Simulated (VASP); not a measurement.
Here is a VASP 6.6.1 calculation.

The input INCAR:

```
PREC = Accurate
ENCUT = 520
EDIFF = 1E-7
ISMEAR = -1
SIGMA = 0.05
LREAL = F
LASPH = T
NELM = 80
ALGO = Normal
ISIF = 2
LWAVE = F
LCHARG = T
GGA = PE
LELF = T
LVHAR = T
NBANDS = 22
```

File KPOINTS:

```
Automatic mesh
0
Gamma
  8 8 8
```

File POSCAR:

```
LuSe
1.0
    0.0000000000      2.7880000000      2.7880000000
    2.7880000000      0.0000000000      2.7880000000
    2.7880000000      2.7880000000      0.0000000000
Lu Se
1 1
Direct
    0.0155020000      0.0000970000     -0.0133590000
    0.4984500000      0.5078180000      0.5010190000
```

Potentials or basis: VASP PAW PBE potentials, release 64 (Lu, Se).

The run is started by

```console
$ cat potpaw_PBE.64/Lu/POTCAR potpaw_PBE.64/Se/POTCAR > POTCAR
$ mpirun -np 1 vasp_std > vasp.out
```

(1) What does it give for the pressure?

(2) Predict the largest force.

Results:

(1) 3.7 GPa.

(2) 0.506 eV/Å.

The PBE single point behind this (2 atoms in its input) took 4.1 min of wall time on one MPI rank of Intel Xeon Platinum 8488C (Sapphire Rapids). The host was shared with other jobs, which can slow a run.
